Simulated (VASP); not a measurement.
Here is a VASP 6.6.1 calculation.

INCAR

```
SYSTEM = CdAu
PREC = Accurate
ENCUT = 900
EDIFF = 1E-8
ISMEAR = 1
SIGMA = 0.05
LREAL = .FALSE.
LASPH = .TRUE.
NELM = 100
ALGO = Normal
ISIF = 2
LWAVE = .FALSE.
LCHARG = .FALSE.
METAGGA = R2SCAN
LMIXTAU = .TRUE.
ADDGRID = .FALSE.
```

File KPOINTS:

```
regular mesh
0
G
  12 12 12
  0 0 0
```

Contents of POSCAR:

```
CdAu
1.0
    3.3200000000      0.0000000000      0.0000000000
    0.0000000000      3.3200000000      0.0000000000
    0.0000000000      0.0000000000      3.3200000000
Au Cd
1 1
Direct
    0.0000000000      0.0000000000      0.0000000000
    0.5000000000      0.5000000000      0.5000000000
```

Potentials or basis: VASP PAW PBE potentials, release 64 (Au, Cd).

Launch:

```sh
$ cat potpaw_PBE.64/Au/POTCAR potpaw_PBE.64/Cd/POTCAR > POTCAR
$ mpirun -np 1 vasp_std > vasp.out
```

Problem. What does it give for the pressure?

Solution. 4.0 GPa.

Problem. What does it give for the band gap on the k mesh?

Solution. None (metal or under the smearing width).

Caveat: the PAW data sets were made with another functional, which shifts forces and pressure a little. The run has no spin-orbit coupling, so splittings on Au are missing.

Timing: the r2SCAN single point behind this (2 atoms in its input) took 2.6 min (wall time) on one MPI rank of Intel Xeon Platinum 8559C (Emerald Rapids). The host was shared with other jobs, which can slow a run.
